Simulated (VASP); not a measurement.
# NaH in VASP: further runs

Aim: see how the results for NaH move with the level of theory and the settings. Levels: r2SCAN, PBE. Tasks: single point, molecular dynamics.

All numbers are computed with VASP 6.6.1; they aren't measurements. Logs are shortened: lines on timing, memory, paths and dates and some standing lists are left out, and cuts for length are marked.

## Step 1: The cell of the first run

The typed cell holds 16 atoms: a = 6.782 Å, b = 6.782 Å, c = 6.782 Å, α = 60.00°, β = 60.00°, γ = 60.00°.

## Step 2: Single point, r2SCAN

The input, POSCAR:

```
NaH
1.0
    0.0000000000      4.7954600000      4.7954600000
    4.7954600000      0.0000000000      4.7954600000
    4.7954600000      4.7954600000      0.0000000000
Na H
8 8
Direct
   -0.0036304129     -0.0010285770      0.0006267386
   -0.0021804999     -0.0032323281      0.5035615978
    0.0011826811      0.5002096775     -0.0015236286
    0.0034840245      0.4992262473      0.4969023827
    0.4952409154      0.0025148787     -0.0023015519
    0.5010435912     -0.0025108123      0.5029647834
    0.5012685957      0.5005889946      0.0014865102
    0.5031225367      0.5051502880      0.4977593390
    0.2676574302      0.2597518278      0.2350386616
    0.2333896018      0.2507364257      0.7377360045
    0.2451226785      0.7642201165      0.2436654669
    0.2470613872      0.7505632411      0.7538619861
    0.7517724056      0.2498284836      0.2541869810
    0.7652596414      0.2497063890      0.7386338328
    0.7741090531      0.7583893933      0.2355961680
    0.7544375305      0.7398041064      0.7555512923
```

The input, INCAR.step1:

```
SYSTEM = NaH
PREC = Accurate
ENCUT = 520
ISMEAR = -1
SIGMA = 0.02
LREAL = Auto
LASPH = .TRUE.
NELM = 60
NBANDS = 46
GGA = PE
ALGO = Normal
EDIFF = 1E-4
LWAVE = .TRUE.
LCHARG = .FALSE.
```

The input, INCAR.step2:

```
SYSTEM = NaH
PREC = Accurate
ENCUT = 520
EDIFF = 1E-7
ISMEAR = -1
SIGMA = 0.02
LREAL = Auto
LASPH = .TRUE.
NELM = 60
ALGO = Normal
ISIF = 2
LWAVE = .FALSE.
LCHARG = .FALSE.
METAGGA = R2SCAN
LMIXTAU = .TRUE.
NBANDS = 46
ISTART = 1
```

The input, KPOINTS:

```
Automatic mesh
0
G
  2 2 2
  0 0 0
```

Potentials or basis: VASP PAW PBE potentials, release 64 (Na_pv, H).

Run with:

```
cat potpaw_PBE.64/Na_pv/POTCAR potpaw_PBE.64/H/POTCAR > POTCAR
cp INCAR.step1 INCAR
mpirun -np 1 vasp_std > vasp.out
cp INCAR.step2 INCAR
mpirun -np 1 vasp_std > vasp.out
```

OUTCAR:

```text
SYSTEM = NaH
   PREC = Accurate
   ENCUT = 520
   EDIFF = 1E-7
   ISMEAR = -1
   LREAL = Auto
   LASPH = .TRUE.
   NELM = 60
   ISIF = 2
   METAGGA = R2SCAN
   ISTART = 1

 ion  position               nearest neighbor table
   1  0.996  0.999  0.001-
   2  0.998  0.997  0.504-
   3  0.001  0.500  0.998-
   4  0.003  0.499  0.497-
   5  0.495  0.003  0.998-
   6  0.501  0.997  0.503-
[... 8 lines left out ...]
  15  0.774  0.758  0.236-
  16  0.754  0.740  0.756-

  LATTYP: Found a face centered cubic cell.
 ALAT       =     9.5909200000

  Lattice vectors:

 A1 = (   0.0000000000,   4.7954600000,   4.7954600000)
 A2 = (   4.7954600000,   0.0000000000,   4.7954600000)
 A3 = (   4.7954600000,   4.7954600000,   0.0000000000)

Analysis of symmetry for initial positions (statically):
=====================================================================
 Subroutine PRICEL returns:
 Original cell was already a primitive cell.

 Routine SETGRP: Setting up the symmetry group for a
 face centered cubic supercell.

 Subroutine GETGRP returns: Found  1 space group operations
 (whereof  1 operations were pure point group operations)
 out of a pool of 48 trial point group operations.

The static configuration has the point symmetry C_1 .

Analysis of symmetry for dynamics (positions and initial velocities):
=====================================================================
 Subroutine PRICEL returns:
 Original cell was already a primitive cell.

 Routine SETGRP: Setting up the symmetry group for a
 face centered cubic supercell.

 Subroutine GETGRP returns: Found  1 space group operations
 (whereof  1 operations were pure point group operations)
 out of a pool of 48 trial point group operations.

The dynamic configuration has the point symmetry C_1 .

 Subroutine INISYM returns: Found  1 space group operations
 (whereof  1 operations are pure point group operations),
 and found     1 'primitive' translations

----------------------------------------------------------------------------------------

                                     Primitive cell

  volume of cell :     220.5570

  direct lattice vectors                    reciprocal lattice vectors
     0.000000000  4.795460000  4.795460000    -0.104265284  0.104265284  0.104265284
     4.795460000  0.000000000  4.795460000     0.104265284 -0.104265284  0.104265284
     4.795460000  4.795460000  0.000000000     0.104265284  0.104265284 -0.104265284

  length of vectors
     6.781804570  6.781804570  6.781804570     0.180592770  0.180592770  0.180592770

  position of ions in fractional coordinates (direct lattice)
     0.996369587  0.998971423  0.000626739
     0.997819500  0.996767672  0.503561598
     0.001182681  0.500209678  0.998476371
     0.003484024  0.499226247  0.496902383
     0.495240915  0.002514879  0.997698448
     0.501043591  0.997489188  0.502964783
[... 8 lines left out ...]
     0.774109053  0.758389393  0.235596168
     0.754437530  0.739804106  0.755551292

  ion indices of the primitive-cell ions
   primitive index   ion index
                 1           1
                 2           2
                 3           3
                 4           4
                 5           5
                 6           6
[... 8 lines left out ...]
                15          15
                16          16

----------------------------------------------------------------------------------------

 KPOINTS: Automatic mesh

Automatic generation of k-mesh.
 Grid dimensions read from file:
 generate k-points for:    2    2    2

 Generating k-lattice:

  Cartesian coordinates                     Fractional coordinates (reciprocal lattice)
    -0.052132642  0.052132642  0.052132642     0.500000000  0.000000000  0.000000000
     0.052132642 -0.052132642  0.052132642     0.000000000  0.500000000  0.000000000
     0.052132642  0.052132642 -0.052132642     0.000000000  0.000000000  0.500000000

  Length of vectors
     0.090296385  0.090296385  0.090296385

  Shift w.r.t. Gamma in fractional coordinates (k-lattice)
[... 53 lines left out ...]
[... 36 lines left out ...]
     43       7.0932      0.00000
     44       7.1890      0.00000

 k-point     3 :       0.0000    0.5000    0.0000
  band No.  band energies     occupation
      1     -24.4796      2.00000
      2     -24.4682      2.00000
      3     -24.4604      2.00000
      4     -24.4241      2.00000
      5     -24.4112      2.00000
      6     -24.4057      2.00000
[... 36 lines left out ...]
     43       7.1101      0.00000
     44       7.1590      0.00000

 k-point     4 :       0.0000    0.0000    0.5000
  band No.  band energies     occupation
      1     -24.4800      2.00000
      2     -24.4670      2.00000
      3     -24.4629      2.00000
      4     -24.4222      2.00000
      5     -24.4089      2.00000
      6     -24.4067      2.00000
[... 36 lines left out ...]
     43       7.1521      0.00000
     44       7.1595      0.00000

 k-point     5 :       0.5000    0.5000    0.5000
  band No.  band energies     occupation
      1     -24.4869      2.00000
      2     -24.4670      2.00000
      3     -24.4632      2.00000
      4     -24.4146      2.00000
      5     -24.4110      2.00000
      6     -24.4011      2.00000
[... 36 lines left out ...]
     43       7.1232      0.00000
     44       7.1325      0.00000

 k-point     6 :       0.5000    0.5000    0.0000
  band No.  band energies     occupation
      1     -24.4778      2.00000
      2     -24.4671      2.00000
      3     -24.4617      2.00000
      4     -24.4237      2.00000
      5     -24.4100      2.00000
      6     -24.4036      2.00000
[... 36 lines left out ...]
     43       6.7566      0.00000
     44       6.7659      0.00000

 k-point     7 :       0.0000    0.5000    0.5000
  band No.  band energies     occupation
      1     -24.4850      2.00000
      2     -24.4674      2.00000
      3     -24.4589      2.00000
      4     -24.4133      2.00000
      5     -24.4052      2.00000
      6     -24.4014      2.00000
[... 36 lines left out ...]
     43       6.7552      0.00000
     44       6.7772      0.00000

 k-point     8 :       0.5000    0.0000    0.5000
  band No.  band energies     occupation
      1     -24.4803      2.00000
      2     -24.4658      2.00000
      3     -24.4608      2.00000
      4     -24.4206      2.00000
      5     -24.4100      2.00000
      6     -24.4058      2.00000
[... 36 lines left out ...]
     43       6.7454      0.00000
     44       6.7614      0.00000
 [bands above 44 left out]

------------------------ aborting loop because EDIFF is reached ----------------------------------------

  FORCE on cell =-STRESS in cart. coord.  units (eV):
  Direction    XX          YY          ZZ          XY          YZ          ZX
  --------------------------------------------------------------------------------------
  -------------------------------------------------------------------------------------
  Total       -0.3046652     -0.1939501      0.0192266      0.0151205     -0.0207719      0.0033032
  in kB       -2.2131588     -1.4088987      0.1396663      0.1098388     -0.1508919      0.0239950
  external PRESSURE =      -1.1607971 kB  Pullay stress =       0.0000000 kB

 VOLUME and BASIS-vectors are now :
 -----------------------------------------------------------------------------
  energy-cutoff  :      520.00
  volume of cell :      220.56
      direct lattice vectors                 reciprocal lattice vectors
     0.000000000  4.795460000  4.795460000    -0.104265284  0.104265284  0.104265284
     4.795460000  0.000000000  4.795460000     0.104265284 -0.104265284  0.104265284
     4.795460000  4.795460000  0.000000000     0.104265284  0.104265284 -0.104265284

 POSITION                                       TOTAL-FORCE (eV/Angst)
 -----------------------------------------------------------------------------------
      4.79353      4.78106      9.56858         0.016987     -0.013243      0.093087
      7.19477      7.19981      9.56496        -0.004284     -0.013226      0.049900
      7.18689      4.79382      2.40441        -0.013903      0.024388     -0.002255
      4.77690      2.39958      2.41073        -0.041191     -0.030843      0.044433
      4.79648      7.15933      2.38697        -0.000017      0.014204      0.089472
      7.19537      4.81468      7.18615        -0.010857     -0.026613      0.052214
[... 8 lines left out ...]
      4.76662      4.84200      7.34903         0.066716     -0.096729     -0.334753
      7.17092      7.24109      7.16558         0.077383     -0.103185      0.045262
 -----------------------------------------------------------------------------------
    total drift:                               -0.032441      0.005252     -0.023773

  FREE ENERGIE OF THE ION-ELECTRON SYSTEM (eV)
  ---------------------------------------------------
  free  energy   TOTEN  =       -60.7315744788 eV

  energy  without entropy=      -60.7315744788  energy(sigma->0) =      -60.73157448
```

Wall time 16 min (1 thread of Intel Xeon 8259CL, shared host); peak memory 0.37 GiB.

Results:

```
Free energy            : -60.7316 eV
Pressure               : -0.1 GPa
Largest force          : 0.358 eV/Å
Band gap on the k mesh : 4.38 eV
```

Forces on the atoms (eV/Å):
```
Na   0.017 -0.013  0.093
Na  -0.004 -0.013  0.050
Na  -0.014  0.024 -0.002
Na  -0.041 -0.031  0.044
Na   0.000  0.014  0.089
Na  -0.011 -0.027  0.052
Na  -0.022  0.020  0.041
Na  -0.054 -0.022 -0.021
H   -0.040 -0.034 -0.197
H    0.089  0.292  0.188
H   -0.032  0.150  0.009
H   -0.144 -0.011  0.065
H    0.038 -0.021  0.021
H    0.075 -0.128 -0.144
H    0.067 -0.097 -0.335
H    0.077 -0.103  0.045
```

Stress tensor (GPa, compression positive):
```
-0.22  0.01  0.00
 0.01 -0.14 -0.02
 0.00 -0.02  0.01
```

Caveat: the k points lie up to 0.57 Å⁻¹ apart; the atoms stand as in a frame of molecular dynamics; the PAW data sets were made with another functional, which shifts forces and pressure a little. A k mesh can miss the band edges.

## Step 3: Single point, r2SCAN

This run uses another cell than the first one, of 13.89 Å³/atom.

The input, POSCAR:

```
NaH
1.0
    0.0000000000      4.8070750000      4.8070750000
    4.8070750000      0.0000000000      4.8070750000
    4.8070750000      4.8070750000      0.0000000000
Na H
8 8
Direct
   -0.0111652096      0.0025452068     -0.0012288138
   -0.0082123745     -0.0111732186      0.5138597796
    0.0013907626      0.4945187042      0.0023133610
    0.0108727241      0.4976071728      0.4900343764
    0.4886936443      0.0109228585     -0.0092103826
    0.5025161871     -0.0051243220      0.5034134063
    0.5013034954      0.5034892320      0.0009193740
    0.5082306808      0.5106365097      0.4969471040
    0.2536014104      0.2477641809      0.2459310495
    0.2606081661      0.2443874914      0.7511773792
    0.2431343384      0.7499970356      0.2473264927
    0.2547600152      0.7482590765      0.7418364598
    0.7468322213      0.2704439810      0.2425840038
    0.7422279661      0.2480925511      0.7482923607
    0.7420711139      0.7498074193      0.2561893667
    0.7530690701      0.7516578169      0.7438609757
```

The input, INCAR.step1:

```
SYSTEM = NaH
PREC = Accurate ; ENCUT = 520
ISMEAR = -1 ; SIGMA = 0.02
LREAL = Auto ; LASPH = .TRUE.
NELM = 80 ; NBANDS = 46
GGA = PE ; ALGO = Normal
EDIFF = 1E-4 ; LWAVE = .TRUE.
LCHARG = .FALSE.
```

The input, INCAR.step2:

```
SYSTEM = NaH
PREC = Accurate ; ENCUT = 520
EDIFF = 1E-7 ; ISMEAR = -1
SIGMA = 0.02 ; LREAL = Auto
LASPH = .TRUE. ; NELM = 80
ALGO = Normal ; ISIF = 2
LWAVE = .FALSE. ; LCHARG = .TRUE.
METAGGA = R2SCAN ; LMIXTAU = .TRUE.
LELF = .TRUE. ; LVHAR = .TRUE.
NBANDS = 46 ; ISTART = 1
```

The input, KPOINTS:

```
regular mesh
0
G
  2 2 2
  0 0 0
```

Potentials or basis: VASP PAW PBE potentials, release 64 (Na_pv, H).

Run with:

```
cat potpaw_PBE.64/Na_pv/POTCAR potpaw_PBE.64/H/POTCAR > POTCAR
cp INCAR.step1 INCAR
mpirun -np 1 vasp_std > vasp.out
cp INCAR.step2 INCAR
mpirun -np 1 vasp_std > vasp.out
```

Run time: 20 min. Hardware: 1 thread of Intel Xeon 8259CL, shared host; peak memory 0.44 GiB.

It converged, with:

* Free energy: -60.7458 eV
* Pressure: -0.3 GPa
* Largest force: 0.243 eV/Å
* Band gap on the k mesh: 4.38 eV

Forces in eV/Å, atoms in the order of the input:
```
Na   0.010  0.075  0.050
Na  -0.067 -0.103  0.209
Na   0.011 -0.031  0.059
Na   0.049  0.040 -0.076
Na   0.024  0.194 -0.058
Na   0.032 -0.120  0.060
Na  -0.034 -0.044 -0.032
Na  -0.089 -0.075 -0.168
H    0.060  0.012 -0.022
H    0.007 -0.195 -0.060
H    0.029  0.005  0.054
H    0.127  0.028 -0.052
H   -0.125  0.078 -0.154
H    0.023  0.118  0.107
H   -0.056 -0.007  0.153
H   -0.001  0.025 -0.071
```

Stress tensor (GPa, compression positive):
```
-0.34  0.00  0.02
 0.00 -0.29 -0.01
 0.02 -0.01 -0.21
```

Levels at points of the mesh, in eV from the valence-band top:
```
           k point  band 28  band 29  band 30  band 31  band 32  band 33  band 34  band 35  band 36  band 37
(0.00, 0.00, 0.00)    -0.85    -0.84    -0.18    -0.18    -0.17     4.38     4.39     4.39     4.39     5.22
(0.50, 0.00, 0.00)    -0.65    -0.64    -0.60    -0.57    -0.53     5.53     5.58     5.63     5.71     5.71
(0.00, 0.50, 0.00)    -0.65    -0.62    -0.61    -0.57    -0.54     5.58     5.61     5.65     5.69     5.72
(0.00, 0.00, 0.50)    -0.66    -0.61    -0.60    -0.57    -0.53     5.52     5.60     5.66     5.70     5.74
(0.50, 0.50, 0.50)    -0.66    -0.63    -0.58    -0.57    -0.54     5.54     5.61     5.66     5.68     5.73
(0.50, 0.50, 0.00)    -1.17    -1.14    -1.11    -0.01     0.00     6.37     6.45     6.53     6.58     6.66
(0.00, 0.50, 0.50)    -1.19    -1.12    -1.11     0.00     0.00     6.37     6.41     6.55     6.61     6.65
(0.50, 0.00, 0.50)    -1.16    -1.15    -1.12    -0.01     0.00     6.39     6.45     6.53     6.57     6.64
```

Caveat: the k points lie up to 0.57 Å⁻¹ apart; the atoms stand as in a frame of molecular dynamics; the PAW data sets were made with another functional, which shifts forces and pressure a little. A k mesh can miss the band edges.

## Step 4: Molecular dynamics, PBE

The input, INCAR:

```
SYSTEM = NaH
PREC = Accurate ; ENCUT = 520
EDIFF = 1E-5 ; ISMEAR = -1
SIGMA = 0.02 ; LREAL = Auto
LASPH = .TRUE. ; NELM = 100
ALGO = Normal ; ISIF = 2
LWAVE = .FALSE. ; LCHARG = .FALSE.
GGA = PE ; NBANDS = 46
IBRION = 0 ; NSW = 30
POTIM = 1.0 ; TEBEG = 200.0
TEEND = 200.0 ; ISYM = 0
NELMIN = 4 ; RANDOM_SEED = 729 0 0
MDALGO = 3 ; LANGEVIN_GAMMA = 10 10
```

The input, KPOINTS:

```
Automatic mesh
0
G
  2 2 2
  0 0 0
```

The input, POSCAR:

```
NaH
1.0
    0.0000000000      4.7950232845      4.7950232845
    4.7950232845      0.0000000000      4.7950232845
    4.7950232845      4.7950232845      0.0000000000
Na H
8 8
Direct
    0.0000000000      0.0000000000      0.0000000000
    0.0000000000      0.0000000000      0.5000000000
    0.0000000000      0.5000000000      0.0000000000
    0.0000000000      0.5000000000      0.5000000000
    0.5000000000      0.0000000000      0.0000000000
    0.5000000000      0.0000000000      0.5000000000
    0.5000000000      0.5000000000      0.0000000000
    0.5000000000      0.5000000000      0.5000000000
    0.2500000000      0.2500000000      0.2500000000
    0.2500000000      0.2500000000      0.7500000000
    0.2500000000      0.7500000000      0.2500000000
    0.2500000000      0.7500000000      0.7500000000
    0.7500000000      0.2500000000      0.2500000000
    0.7500000000      0.2500000000      0.7500000000
    0.7500000000      0.7500000000      0.2500000000
    0.7500000000      0.7500000000      0.7500000000
```

Run with:

```
cat potpaw_PBE.64/Na_pv/POTCAR potpaw_PBE.64/H/POTCAR > POTCAR
mpirun -np 1 vasp_std > vasp.out
```

Wall time 42 min (1 thread of Intel Xeon 8259CL, shared host); peak memory 0.46 GiB.

The path:
| step | potential energy change (eV) | largest force (eV/Å) | pressure (GPa) | volume (Å³) | temperature (K) |
| --- | --- | --- | --- | --- | --- |
| 1 | 0.0000 | 0.0001 | 0.53 | 220.50 | 204 |
| 2 | 0.0057 | 0.0791 | 0.52 | 220.50 | 208 |
| 3 | 0.0222 | 0.1609 | 0.56 | 220.50 | 200 |
| 4 | 0.0478 | 0.2401 | 0.59 | 220.50 | 183 |
| 5 | 0.0803 | 0.3136 | 0.63 | 220.50 | 170 |
| 6 | 0.1193 | 0.3794 | 0.68 | 220.50 | 161 |
| 7 | 0.1603 | 0.4425 | 0.73 | 220.50 | 147 |
| 8 | 0.2022 | 0.5022 | 0.79 | 220.50 | 129 |
| 9 | 0.2383 | 0.5523 | 0.83 | 220.50 | 113 |
| 10 | 0.2669 | 0.5877 | 0.88 | 220.50 | 95 |
| 11 | 0.2865 | 0.6031 | 0.91 | 220.50 | 84 |
| 12 | 0.2956 | 0.5996 | 0.93 | 220.50 | 86 |
| 13 | 0.2962 | 0.5811 | 0.94 | 220.50 | 97 |
| 14 | 0.2896 | 0.5523 | 0.94 | 220.50 | 103 |
| 15 | 0.2760 | 0.5146 | 0.93 | 220.50 | 111 |
| 16 | 0.2591 | 0.4655 | 0.92 | 220.50 | 118 |
| 17 | 0.2409 | 0.4189 | 0.90 | 220.50 | 120 |
| 18 | 0.2208 | 0.3662 | 0.86 | 220.50 | 129 |
| 19 | 0.2032 | 0.3625 | 0.84 | 220.50 | 145 |
| 20 | 0.1872 | 0.3702 | 0.81 | 220.50 | 154 |
| 21 | 0.1740 | 0.3732 | 0.79 | 220.50 | 167 |
| 22 | 0.1638 | 0.3692 | 0.76 | 220.50 | 181 |
| 23 | 0.1587 | 0.3627 | 0.75 | 220.50 | 189 |
| 24 | 0.1577 | 0.3487 | 0.74 | 220.50 | 186 |
| 25 | 0.1595 | 0.3265 | 0.72 | 220.50 | 181 |
| 26 | 0.1622 | 0.3292 | 0.71 | 220.50 | 184 |
| 27 | 0.1648 | 0.3494 | 0.71 | 220.50 | 183 |
| 28 | 0.1677 | 0.3606 | 0.73 | 220.50 | 182 |
| 29 | 0.1713 | 0.3650 | 0.73 | 220.50 | 182 |
| 30 | 0.1755 | 0.3617 | 0.76 | 220.50 | 176 |

Caveat: the k points lie up to 0.57 Å⁻¹ apart.

## Step 5: Summary

```tsv
task	level	cell	gap on the mesh (eV)	pressure (GPa)	largest force (eV/Å)
single point	r2SCAN	a = 6.782 Å, angles 60.0°, 16 atoms, atomic positions A	4.38	-0.1	0.36
single point	r2SCAN	a = 6.798 Å, angles 60.0°, 16 atoms, atomic positions B	4.38	-0.3	0.24
molecular dynamics	PBE	a = 6.781 Å, angles 60.0°, 16 atoms, atomic positions C	-	-	-
```

Alike in all rows: potentials or basis VASP PAW PBE potentials, release 64 (Na_pv, H); no spin polarisation; k mesh 2 × 2 × 2; cutoff (eV) 520; smearing fermi-dirac 0.02 eV.

Caveats: all runs use coarse meshes; the atoms stand as in a frame of molecular dynamics (at least some runs); the PAW data sets were made with another functional, which shifts forces and pressure a little (at least some runs).

Absolute energies hang on the potentials; compare differences alone.
